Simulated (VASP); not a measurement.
## YB17N18 (a cell with a defect): single point with PBE

The system is YB17N18 (a cell with a defect).

```
Y B N
1.0
     7.49472    0.00000    0.00000
    -3.74736    6.49062    0.00000
     0.00000    0.00000    6.63570
Y B N
1 17 18
Direct
  0.11111 0.22222 0.25000
  0.11265 0.56799 0.25000
  0.11265 0.87800 0.25000
  0.45534 0.22068 0.25000
  0.45534 0.56799 0.25000
  0.44444 0.88889 0.25000
  0.76535 0.22068 0.25000
  0.77778 0.55556 0.25000
  0.76535 0.87800 0.25000
  0.22328 0.11005 0.75000
  0.22328 0.44657 0.75000
  0.22256 0.77795 0.75000
  0.55538 0.11077 0.75000
  0.55589 0.44461 0.75000
  0.55538 0.77795 0.75000
  0.88677 0.11005 0.75000
  0.88872 0.44461 0.75000
  0.88872 0.77745 0.75000
  0.11111 0.22222 0.75000
  0.11102 0.55564 0.75000
  0.11102 0.88872 0.75000
  0.44462 0.22231 0.75000
  0.44462 0.55564 0.75000
  0.44444 0.88889 0.75000
  0.77770 0.22231 0.75000
  0.77778 0.55556 0.75000
  0.77770 0.88872 0.75000
  0.25376 0.07957 0.25000
  0.25376 0.50753 0.25000
  0.22285 0.77809 0.25000
  0.55524 0.11048 0.25000
  0.55551 0.44442 0.25000
  0.55524 0.77809 0.25000
  0.82581 0.07957 0.25000
  0.88891 0.44442 0.25000
  0.88891 0.77782 0.25000
```

```
Program                : VASP 6.6.1
Task                   : single point
Functional             : PBE
Potentials or basis    : VASP PAW PBE potentials, release 64 (Y_sv, B, N)
Cutoff                 : 520 eV
k mesh                 : 3 × 3 × 3
Occupations            : fermi-dirac, width 0.01 eV
Spin                   : no spin polarisation
Dipole correction      : no
Further INCAR settings : LREAL = Auto; ALGO = Fast; EDIFF = 1e-06; NBANDS = 100
```

The pressure is 28.2 GPa, the largest force is 0.022 eV/Å and the band gap on the k mesh is 1.62 eV, indirect (least direct gap 1.67 eV).

Forces on the atoms (eV/Å):
```
Y    0.000  0.000  0.000
B   -0.009 -0.020  0.000
B   -0.022  0.002  0.000
B   -0.013  0.018  0.000
B    0.009 -0.020  0.000
B    0.000  0.000  0.000
B    0.013  0.018  0.000
B    0.000  0.000  0.000
B    0.022  0.002  0.000
B    0.003 -0.002  0.000
B    0.000  0.003  0.000
B    0.002  0.001  0.000
B    0.000 -0.002  0.000
B    0.000  0.000  0.000
B   -0.002  0.001  0.000
B   -0.003 -0.002  0.000
B    0.000  0.000  0.000
B    0.000  0.001  0.000
N    0.000  0.000  0.000
N    0.000  0.000  0.000
N    0.000  0.000  0.000
N    0.000  0.000  0.000
N    0.000  0.000  0.000
N    0.000  0.000  0.000
N    0.000  0.000  0.000
N    0.000  0.000  0.000
N    0.000  0.000  0.000
N    0.016 -0.009  0.000
N    0.000  0.019  0.000
N   -0.002 -0.001  0.000
N    0.000  0.002  0.000
N   -0.004 -0.002  0.000
N    0.002 -0.001  0.000
N   -0.016 -0.009  0.000
N    0.004 -0.002  0.000
N    0.000  0.005  0.000
```

Stress tensor (GPa, compression positive):
```
41.24  0.00  0.00
 0.00 41.24  0.00
 0.00  0.00  2.25
```

Levels at points of the mesh, in eV from the valence-band top:
```
           k point  band 74  band 75  band 76  band 77  band 78  band 79
(0.00, 0.00, 0.00)    -2.17    -0.63    -0.63     1.62     2.18     2.18
```

Wall time 3.6 min on 1 thread of Intel(R) Xeon(R) 6975P-C (Granite Rapids), with other jobs on the host, peak memory 0.47 GiB.

Caveat: the pressure on the cell as given is tens of GPa. Expect the measured gap to be larger: semilocal functionals such as PBE lack the derivative discontinuity.
